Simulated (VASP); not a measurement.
# Settings for Hf: spin susceptibility from a Zeeman field

Hf, Im-3m (no. 229), 1 atom in the cell. LDA, Zeeman field on the spins; PAW potentials Hf_pv (LDA set). VASP 6.6.1.

Wanted: spin response within 6 %; stoner enhancement within 4 %.

POSCAR:
```
Hf
1.0
   -1.8050000000      1.8050000000      1.8050000000
    1.8050000000     -1.8050000000      1.8050000000
    1.8050000000      1.8050000000     -1.8050000000
Hf
1
Direct
    0.0000000000      0.0000000000      0.0000000000
```

The series start from Electronic algorithm: Normal; Cutoff (eV): 430; Field BEXT (eV): 0.01; SCF threshold (eV): 1e-7; k-point spacing (1/Å): 0.13; Smearing: MP 0.1. Each series keeps the choices made before it, and each single choice may use up half of a tolerance. Times cover all steps of a run.

## Electronic algorithm

| Electronic algorithm | Spin response (muB per atom per eV) | Stoner enhancement | Time (s) |
|---|---|---|---|
| Normal | 4.706 | 2.464 | 72 |
| Fast | 4.702 | 2.462 | 65 |

Chosen: Normal; no other choice that stays within half of the tolerance saves 30 % of the time.

## Cutoff (eV)

| Cutoff (eV) | Spin response (muB per atom per eV) | Stoner enhancement | Time (s) |
|---|---|---|---|
| 300 | 4.69 | 2.459 | 54 |
| 360 | 4.688 | 2.458 | 58 |
| 430 | 4.706 | 2.464 | 72 |
| 520 | 4.707 | 2.464 | 74 |
| 600 (reference) | 4.705 | 2.464 | 129 |

Chosen: 300, the loosest value from which every tighter one stays within half of the tolerance.

## Field BEXT (eV)

| Field BEXT (eV) | Spin response (muB per atom per eV) | Stoner enhancement | Time (s) |
|---|---|---|---|
| 0.05 | 5.253 | 2.737 | 56 |
| 0.02 | 4.723 | 2.475 | 48 |
| 0.01 | 4.69 | 2.459 | 54 |
| 0.005 (reference) | 4.684 | 2.456 | 53 |

Chosen: 0.02.

## SCF threshold (eV)

| SCF threshold (eV) | Spin response (muB per atom per eV) | Stoner enhancement | Time (s) |
|---|---|---|---|
| 1e-5 | 4.526 | 2.372 | 46 |
| 1e-6 | 4.728 | 2.478 | 58 |
| 1e-7 | 4.723 | 2.475 | 48 |
| 1e-8 (reference) | 4.736 | 2.482 | 71 |

Chosen: 1e-6.

## k-point spacing (1/Å)

| k-point spacing (1/Å) | Spin response (muB per atom per eV) | Stoner enhancement |
|---|---|---|
| 0.25 | 3.091 | 1.926 |
| 0.18 | 9.094 | 3.449 |
| 0.13 | 4.728 | 2.478 |
| 0.1 | 4.246 | 2.343 |
| 0.08 (reference) | 4.987 | 2.511 |

Chosen: 0.08; the next looser run is off by more than half of the tolerance, so convergence isn't shown beyond this value.

## Smearing

| Smearing | Spin response (muB per atom per eV) | Stoner enhancement | Time (s) |
|---|---|---|---|
| MP 0.2 | 5.518 | 2.71 | 226 |
| MP 0.1 | 4.987 | 2.511 | 224 |
| Fermi-Dirac 0.026 | 5.271 | 2.538 | 214 |
| tetrahedron (reference) | 4.892 | 2.522 | 367 |

Chosen: tetrahedron; the one before it in the list is off by more than half of the tolerance.

These runs use the 31 × 31 × 31 mesh, and narrower widths need denser meshes.

## All choices together

| Input | Spin response (muB per atom per eV) | Stoner enhancement |
|---|---|---|
| mesh and threshold of an ordinary ground state (naive) | 15.48 | 5.576 |
| chosen settings | 4.892 | 2.522 |
| reference settings throughout | 4.822 | 2.483 |

The chosen settings stay within the tolerance of the reference run, but the reference itself isn't shown to be converged in: k-point spacing (1/Å).

## The input

INCAR.step1:
```
  PREC = Accurate
  ENCUT = 300
  EDIFF = 1E-6
  NELM = 200
  ALGO = Normal
  ISMEAR = -5
  SIGMA = 0.1
  LREAL = F
  LASPH = T
  LMAXMIX = 4
  LORBIT = 11
  LWAVE = F
  LCHARG = T
  GGA = CA
  VOSKOWN = 1
  ISPIN = 2
  MAGMOM = 1*0
  NBANDS = 12
```

INCAR.step2, as INCAR.step1 but for:
```
- LCHARG = T
+ LCHARG = F
+ BEXT = -0.02
+ ICHARG = 11
```

INCAR.step3, as INCAR.step2 but for:
```
- BEXT = -0.02
+ BEXT = 0.02
```

INCAR.step4, as INCAR.step3 but for:
```
- BEXT = 0.02
- ICHARG = 11
+ BEXT = -0.02
+ ICHARG = 1
```

INCAR.step5, as INCAR.step4 but for:
```
- BEXT = -0.02
+ BEXT = 0.02
```

KPOINTS:
```
Automatic mesh
0
Gamma
  31 31 31
  0 0 0
```

Commands (each step's output is kept before the next begins):
```
cat potpaw_LDA.64/Hf_pv/POTCAR > POTCAR
cp INCAR.step1 INCAR
mpirun -np 4 vasp_std > vasp.out
cp INCAR.step2 INCAR
mpirun -np 4 vasp_std > vasp.out
cp INCAR.step3 INCAR
mpirun -np 4 vasp_std > vasp.out
cp INCAR.step4 INCAR
mpirun -np 4 vasp_std > vasp.out
cp INCAR.step5 INCAR
mpirun -np 4 vasp_std > vasp.out
```

Limits: Spin-orbit coupling isn't included.

The chosen input took VASP 6.6.1 367 s on 4 cores (Intel Xeon Platinum 8488C (Sapphire Rapids)), a shared host.

## An input that fails: field typed in tesla, read as eV

It runs to its end, but against the unchanged starting input it is off by 83 % in the spin response, 59 % in the stoner enhancement.

Changes against the starting input:
```
(step 1)
- NELM = 200
+ NELM = 60
(step 2)
- NELM = 200
- BEXT = -0.01
+ NELM = 60
+ BEXT = -5
(step 3)
- NELM = 200
- BEXT = 0.01
+ NELM = 60
+ BEXT = 5
(step 4)
- NELM = 200
- BEXT = -0.01
+ NELM = 60
+ BEXT = -5
(step 5)
- NELM = 200
- BEXT = 0.01
+ NELM = 60
+ BEXT = 5
```
